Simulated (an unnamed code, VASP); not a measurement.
## NiS in two plane-wave programs

Aim: how closely do two programs agree when they are given the same cell, functional and k mesh? The two relaxations start from unlike cells of this crystal (the structure described is the unnamed code's start), so only their ends are compared.

Calculated with the unnamed code; plane waves, with VASP 6.6.1 beside it; BLYP.

### 1. The structure

It takes space group P6_3/mmc (No. 194, hexagonal). Conventional cell: a = 3.425 Å, b = 3.425 Å, c = 5.340 Å, α = 90.00°, β = 90.00°, γ = 120.00°. Nearest to Ni lie 6 S at 2.39 Å and 2 Ni at 2.67 Å. S has 6 Ni at 2.39 Å nearest. Farther neighbours and most contacts between anions are not listed.

### 2. The unnamed code: relaxation of cell and atoms, BLYP

The unnamed code runs on its default PAW (the set named soft_2) files.

The relaxed volume is the usual yardstick between codes: in a stiff, nearly cubic crystal its relative difference is about their pressure difference at one cell divided by the bulk modulus.

input.yaml reads:

```yaml
crystal:
  lattice:
    - [3.425, 0.0, 0.0]
    - [-1.7125, 2.966137008, 0.0]
    - [0.0, 0.0, 5.34]
  atoms:
    - { symbol: Ni, position: [0.0, 0.0, 0.0], spin: 2.0 }
    - { symbol: Ni, position: [0.0, 0.0, 0.5], spin: -2.0 }
    - { symbol: S, position: [0.3333333333, 0.6666666667, 0.25] }
    - { symbol: S, position: [0.6666666667, 0.3333333333, 0.75] }
kpoints:
  mp_grid: { grid: [12, 12, 8] }
hamiltonian:
  xc: blyp
scf:
  occupations: { method: gaussian, width: 0.1 }
output:
  forces: true
  stress: true
  eigenvalues: true
  populations: true
magnetization:
  spin_polarized: true
relax:
  adjacent_minimum: "off"
  f_tol: 0.005
  max_steps: 60
  cell: { stress_tol: 0.03 }
```

The run is started by

```console
$ dft run input.yaml --threads 4 --pin off --max-ram 8192MiB --backend cpu --events-out ev --progress --plain --runs-dir out
```

Numbers of over 12 decimals in the logs are rounded to 6 here.

The log of the run:

```text
Engine: dft, aarch64-unknown-linux-gnu
Pseudopotentials: kind: paw
Pseudopotential: Ni, paw, valence charge 18, recommended cutoff 420 eV (normal), Ni.paw
Pseudopotential: S, paw, valence charge 6, recommended cutoff 420 eV (normal), S.paw
Functional definition: BLYP
  parameter beta = 0.0042
  parameter a = 0.04918
  parameter b = 0.132
  parameter c = 0.2533
  parameter d = 0.349
  exchange = b88_x(beta = beta)
  correlation = lyp_c(a = a, b = b, c = c, d = d)
Crystal: 4 atoms, lattice volume = 54.249 Å³
Basis set: ecut = 420 eV, 1085 PW (Γ), exchange–correlation on 48×48×72 points (8 copies of the dense FFT grid, shifted against one another)
Bands: 32, of which v1, the nominal top of the filled ones, is band 24 counted from 1 (23 counted from 0)
Symmetry: 12 space group operations
Space group: P-3m1 (ITA 164), of the structure as read, at distance tolerance 3.8e-5 Å
Magnetic group: BNS 194.269 (UNI 1499), of the structure as read, at distance tolerance 3.8e-5 Å
k-points: 131 of 1152
Non-local potential: Ni, projectors of the file, l = 0: 3, l = 1: 2, l = 2: 3, l = 3: 1
Non-local potential: S, projectors of the file, l = 0: 2, l = 1: 2, l = 2: 2
PAW form: soft (Blöchl's): semilocal exchange-correlation on the pseudo side does not see the compensation charge
PAW frozen core: Ni, regenerated for the run's functional, and the local potential with it (the file was generated under x = pbe(κ = 0.804, μ = 0.219515), c = pbe(β = 0.066725))
PAW frozen core: S, regenerated for the run's functional, and the local potential with it (the file was generated under x = pbe(κ = 0.804, μ = 0.219515), c = pbe(β = 0.066725))
PAW one-centre angular grid: Ni, 590 points (default); XC on 64 Gauss nodes
PAW one-centre angular grid: S, 110 points (default); XC on 64 Gauss nodes
Initial density: superposition of atomic densities (chi_scale 0.1, normalization cell)
Starting moments: Σ|m| = 4 μB on 2 of 4 sites
Starting magnetic order: altermagnet, g-wave, bulk spin-momentum locking; spin-degenerate planes through Γ normal to [0 0 1], [1 -1 0], [1 2 0], [2 1 0] of the run's lattice
Initial wavefunctions: pseudopotential atomic-orbital guess
Functional: x = b88, c = lyp
iter 1 solved again at ethr=1.67e-3 eV; its pass at ethr=3.10e-3 eV (dr2=8.04e-1 eV) is discarded
SCF iter   1: F=—  HF=-13506.695799 eV  |F-HF|=—  |Δ(HF+E_count)|=         —  Δρ=5.55e-2 (↑5.55e-2 ↓5.55e-2)  dr2=8.03e-1  dr2_m=1.05e0  M=0.000 μB ∫|m|=2.997 μB  β_m=0.30  ethr=1.67e-3  ⟨swp⟩=1.2  Hψ=43165  notcnv=0
Mixer restart at iter 1: flushing history
preconditioner: auto → Resta (q_TF=auto, 2.673 Å⁻¹)  ε∞=9.7  [insulator: Δε(μ)=0.349 eV  Ē_g=9.697 eV  σ=0.100 eV  W_gap=0.98  n_scr=22 (ndim 8)  ℏωp=28.5 eV  f_vac=0.000  D(μ)=0.01/eV (n_scr^D=0)  ε∞_Penn≈9.7]
spin=Collinear: Resta preconditioning applied to the charge; magnetization (m = ρ↑ − ρ↓) channel mixes plain (no charge-response kernel on spin).
SCF iter   2: F=—  HF=-13507.703022 eV  |F-HF|=—  |Δ(HF+E_count)|=    1.01e0  Δρ=4.83e-2 (↑4.83e-2 ↓4.82e-2)  dr2=5.31e-1  dr2_m=8.53e-1  M=0.000 μB ∫|m|=2.780 μB  β_m=0.65  ethr=1.67e-3  ⟨swp⟩=2.0  Hψ=10197  notcnv=0
SCF iter   3: F=—  HF=-13509.971918 eV  |F-HF|=—  |Δ(HF+E_count)|=    2.27e0  Δρ=2.92e-2 (↑2.92e-2 ↓2.92e-2)  dr2=1.19e-1  dr2_m=3.97e-1  M=0.000 μB ∫|m|=2.397 μB  β_m=0.82  ethr=1.11e-3  ⟨swp⟩=2.5  Hψ=17721  notcnv=0  defer=610
SCF iter   4: F=—  HF=-13510.873430 eV  |F-HF|=—  |Δ(HF+E_count)|=         —  Δρ=5.71e-2 (↑5.71e-2 ↓5.71e-2)  dr2=1.75e0  dr2_m=1.10e0  M=0.000 μB ∫|m|=1.369 μB  β_m=0.82  ethr=2.48e-4  ⟨swp⟩=2.1  Hψ=16491  notcnv=0  defer=668
Mixer restart at iter 4: flushing history
SCF iter   5: F=—  HF=-13511.896042 eV  |F-HF|=—  |Δ(HF+E_count)|=    1.02e0  Δρ=6.40e-2 (↑6.40e-2 ↓6.40e-2)  dr2=5.00e0  dr2_m=1.41e-2  M=0.000 μB ∫|m|=1.656 μB  β_m=0.63  ethr=2.48e-4  ⟨swp⟩=3.2  Hψ=21805  notcnv=0  defer=609
SCF iter   6: F=—  HF=-13510.634004 eV  |F-HF|=—  |Δ(HF+E_count)|=    1.26e0  Δρ=2.55e-2 (↑2.55e-2 ↓2.54e-2)  dr2=3.32e-1  dr2_m=2.21e-1  M=0.000 μB ∫|m|=1.200 μB  β_m=0.72  ethr=2.48e-4  ⟨swp⟩=4.1  Hψ=22534  notcnv=0  defer=600
SCF iter   7: F=—  HF=-13510.561610 eV  |F-HF|=—  |Δ(HF+E_count)|=   7.24e-2  Δρ=7.49e-3 (↑7.45e-3 ↓7.49e-3)  dr2=3.24e-3  dr2_m=2.69e-2  M=-0.000 μB ∫|m|=1.047 μB  β_m=0.86  ethr=2.48e-4  ⟨swp⟩=2.1  Hψ=14839  notcnv=0  defer=596
[...]
SCF 7 converged in 9 iterations: F = -13510.666504 eV  dr2 = 9.59e-10
relax step   7: F+E_penalty+E_count = -13510.66650429 eV  Δ(F+E_penalty+E_count) = +1.060e-6 eV  max|allowed force component| = 1.456e-6 eV/Å  Δτ_max = 0.0000 Å  P = -0.000 GPa  Ω = 58.515 Å³  energy of the carried Pulay correction = -4.303e-6 eV  (9 SCF iters, dr2 threshold 4.84e-9 eV, accepted)
[...]
eigensolver tolerance schedule: the retry pair's looser diagonalisation over-reported the residual by 222399.34 of it (diagonalisation noise at an unbounded share of the residual, at the tolerance the schedule requests for it); recorded, not acted on — ethr = c·dr2/N_el stays at c = 1.0e-1
preconditioner: auto → none  [metal: Δε(μ)=0.013 eV  Ē_g=9.387 eV  σ=0.100 eV  W_gap=0.07  n_scr=8 (ndim 8)  ℏωp=27.5 eV  f_vac=0.008  D(μ)=1.68/eV (n_scr^D=8)]
SCF iter   2: F=—  HF=-13510.666507 eV  |F-HF|=—  |Δ(HF+E_count)|=   2.15e-6  Δρ=1.17e-6 (↑1.17e-6 ↓1.12e-6)  dr2=1.78e-9  dr2_m=6.02e-11  M=0.000 μB ∫|m|=1.603 μB  β_m=0.30  ethr=1.00e-12  ⟨swp⟩=3.5  Hψ=20107  notcnv=0
SCF iter   3: F=—  HF=-13510.666507 eV  |F-HF|=—  |Δ(HF+E_count)|=  6.06e-10  Δρ=3.85e-7 (↑3.85e-7 ↓3.64e-7)  dr2=1.55e-10  dr2_m=5.40e-12  M=0.000 μB ∫|m|=1.603 μB  β_m=0.65  ethr=1.00e-12  ⟨swp⟩=2.3  Hψ=13337  notcnv=0
SCF iter   4: F=—  HF=-13510.666507 eV  |F-HF|=—  |Δ(HF+E_count)|=  2.07e-10  Δρ=8.07e-7 (↑7.62e-7 ↓8.07e-7)  dr2=8.05e-10  dr2_m=8.97e-11  M=0.000 μB ∫|m|=1.603 μB  β_m=0.53  ethr=1.00e-12  ⟨swp⟩=2.0  Hψ=12239  notcnv=0  recentre
SCF iter   5: F=—  HF=-13510.666507 eV  |F-HF|=—  |Δ(HF+E_count)|=  1.55e-10  Δρ=3.43e-7 (↑3.43e-7 ↓3.10e-7)  dr2=1.15e-10  dr2_m=2.37e-11  M=0.000 μB ∫|m|=1.603 μB  β_m=0.76  ethr=1.00e-12  ⟨swp⟩=2.1  Hψ=10533  notcnv=0
SCF iter   6: F=—  HF=-13510.666507 eV  |F-HF|=—  |Δ(HF+E_count)|=  3.27e-11  Δρ=4.58e-7 (↑2.44e-7 ↓4.58e-7)  dr2=1.40e-10  dr2_m=2.92e-11  M=0.000 μB ∫|m|=1.603 μB  β_m=0.65  ethr=1.00e-12  ⟨swp⟩=1.0  Hψ=8398  notcnv=0
SCF iter   7: F=—  HF=-13510.666507 eV  |F-HF|=—  |Δ(HF+E_count)|=  2.91e-11  Δρ=2.54e-7 (↑2.54e-7 ↓1.96e-7)  dr2=1.37e-10  dr2_m=1.85e-12  M=-0.000 μB ∫|m|=1.603 μB  β_m=0.52  ethr=1.00e-12  ⟨swp⟩=2.0  Hψ=11184  notcnv=0
SCF iter   8: F=—  HF=-13510.666507 eV  |F-HF|=—  |Δ(HF+E_count)|=  5.29e-10  Δρ=1.23e-6 (↑1.20e-6 ↓1.23e-6)  dr2=1.84e-9  dr2_m=1.75e-10  M=-0.000 μB ∫|m|=1.603 μB  β_m=0.45  ethr=1.00e-12  ⟨swp⟩=2.0  Hψ=14078  notcnv=0  recentre
SCF iter   9: F=—  HF=-13510.666507 eV  |F-HF|=—  |Δ(HF+E_count)|=  5.33e-10  Δρ=2.56e-7 (↑2.41e-7 ↓2.56e-7)  dr2=8.90e-11  dr2_m=5.12e-12  M=0.000 μB ∫|m|=1.603 μB  β_m=0.57  ethr=1.00e-12  ⟨swp⟩=2.1  Hψ=12571  notcnv=0
SCF iter  10: F=—  HF=-13510.666507 eV  |F-HF|=—  |Δ(HF+E_count)|=  2.91e-11  Δρ=4.03e-8 (↑3.92e-8 ↓4.03e-8)  dr2=3.95e-13  dr2_m=7.67e-13  M=0.000 μB ∫|m|=1.603 μB  β_m=0.63  ethr=1.00e-12  ⟨swp⟩=1.0  Hψ=8412  notcnv=0
SCF iter  11: F=-13510.666507 eV  HF=-13510.666507 eV  |F-HF|=5.46e-12  |Δ(HF+E_count)|=  7.28e-12  Δρ=9.30e-8 (↑9.30e-8 ↓7.59e-8)  dr2=9.11e-12  dr2_m=1.51e-12  M=0.000 μB ∫|m|=1.603 μB  ethr=1.00e-12  ⟨swp⟩=3.2  Hψ=30564  notcnv=0
SCF 8 converged in 11 iterations: F = -13510.666507 eV  dr2 = 9.11e-12
relax step   8: F+E_penalty+E_count = -13510.66650743 eV  Δ(F+E_penalty+E_count) = -3.138e-6 eV  max|allowed force component| = 1.838e-6 eV/Å  Δτ_max = 0.0000 Å  P = -0.000 GPa  Ω = 58.515 Å³  stress off target by 6.65e-4 GPa  SCF on the basis re-selected at this cell (its energy is not comparable with the rows above)  (11 SCF iters)
basis re-selected at this cell: Δ(F+E_penalty+E_count) = -3.138e-6 eV, ΔP = -0.000 GPa vs the last step (what re-selecting the basis moved, of the pressure what is left beyond the Pulay correction that the steps carried, after the strain that the cell walked since its last selection, with what the two solves' SCF thresholds leave and, on support functions, any second-order correction that the steps lacked; it is no m [...]
SCF converged after 11 iterations
Magnetization: 0.0000 μB (24.0000 up, 24.0000 down)
Absolute magnetization: 1.6039 μB (∫|ρ↑−ρ↓|, with the PAW one-centre terms)
Spin contamination: 0.6597 ħ² per cell (⟨S²⟩ above its minimum at these occupations)
Per-site moments (μB) at R_I (Å): [(0.688864, 1.009911), (-0.688863, 1.009911), (-3.107728371162467e-8, 1.009911), (-3.107728379169334e-8, 1.009911)]
Free energy (F): -13510.666507 eV
Harris-Foulkes:  -13510.666507 eV  (|F-HF|=5.46e-12)
Internal energy: -13510.658103 eV  (E = F + TS)
E sigma→0 (E₀):  -13510.662305 eV
Entropy (-TS):   -0.008405 eV (-2.101 meV/atom)
Fermi energy:    11.969965 eV
--- Per-component energies (eV) ---
  E_band       = -732.639919
  E_kinetic    = 778.660715
  E_local      = -9218.908775  (includes V_loc(G=0)·N_el)
  E_nonlocal   = 1333.898299
  E_hartree    = 3916.242018
  E_xc         = -356.365025
  E_vxc        = -381.710712  (∫ρ·V_xc dr)
  E_paw        = -4503.142010  (= ΣΔE_a)
  E_vpaw       = -1077.064033  (= ΣTr[D̂ρ^β])
  E_aug_tail   = 0.000898  (compensation charges beyond the density's cutoff)
  E_ewald      = -5461.087455
  E_core_change = 0.043232  (= ΣΔE_core)
  E_smearing   = -0.008405  (= −TS)
  E_closure    = 0.000000  (closes the sum)
  Σ components = -13510.666507   (vs F -13510.666507, Δ=0.00e0)
--- Forces (eV/Å), atoms counted from 1 ---
  atom   1  Ni    -0.00000000    -0.00000000     0.00000000
  atom   2  Ni    -0.00000000     0.00000000     0.00000000
  atom   3  S     -0.00000000    -0.00000000    -0.00000184
  atom   4  S      0.00000000     0.00000000     0.00000184
  max |Σ_I F_I| component: 1.39e-17 eV/Å
--- Stress (GPa, compression-positive) ---
       -0.000311       0.000000      -0.000000
        0.000000      -0.000311      -0.000000
       -0.000000      -0.000000      -0.000665
  P = ⅓ Tr σ = -0.0004 GPa (-0.004 kbar)
--- Band table (eV; the first three rows and the last of 262) ---
  k-point 0 ↑: bands = [... 20 lower, 10.6492, 10.6492, 11.2468, 11.5194, 13.3489, 13.3489, 15.6298, 15.8369, ... 4 higher]
  k-point 1 ↑: bands = [... 20 lower, 10.9507, 10.9507, 10.9709, 11.4189, 13.3008, 13.3008, 15.9003, 15.9703, ... 4 higher]
  k-point 2 ↑: bands = [... 20 lower, 10.4480, 11.1577, 11.4457, 11.4457, 13.1577, 13.1577, 16.3033, 16.4995, ... 4 higher]
  k-point 130 ↓: bands = [... 20 lower, 10.6095, 10.6095, 10.8572, 10.8572, 13.2574, 13.2574, 17.7637, 17.7732, ... 4 higher]
--- Relaxed structure (6 steps of the walk, 6 accepted, 2 SCFs on fresh bases) ---
  F+E_penalty+E_count = -13510.66650743 eV   max|allowed force component| = 1.838e-6 eV/Å   (the final SCF, on the basis selected at the relaxed cell)
  cell:  # Å, volume = 58.5150 Å³
    - [3.539620, 0, 1.9044201275349875e-17]
    - [-1.769810, 3.065401, -4.76105031883747e-18]
    - [2.9692272937142136e-17, 8.571420886555427e-18, 5.392906]
  atoms:
    - { symbol: Ni, position: [0, 0, 0] }
    - { symbol: Ni, position: [0, 0, 0.500000] }
    - { symbol: S, position: [0.333333, 0.666667, 0.250000] }
    - { symbol: S, position: [0.666667, 0.333333, 0.750000] }
--- Löwdin populations: 4 sites ---
  site symbol       q [e]    m [muB]
     0     Ni     17.3478     0.6629
     1     Ni     17.3478    -0.6629
     2      S      6.4760    -0.0000
     3      S      6.4760    -0.0000
  spilling = 0.007344 (of n_electrons = 48.000000)
```

Elapsed: 2.5 min, on 4 threads of Arm Neoverse N1, shared host; peak memory 0.67 GiB.

(Continued in part 2 of 2.)

[Lines on the potential files, build, host, timing and source positions are cut from VASP's logs without a mark.]

[Logs are printed without paths, hosts, clocks, repeated set-up lines and the standing remarks that a program may print on its own settings, such as how far it seeks lower states.]

[Hosts, paths, dates, database ids (printed as entryN), source tags and the programs' standing remarks are cut or masked in the printed files.]

[VASP runs that did not converge can be left out without a line of their own.]
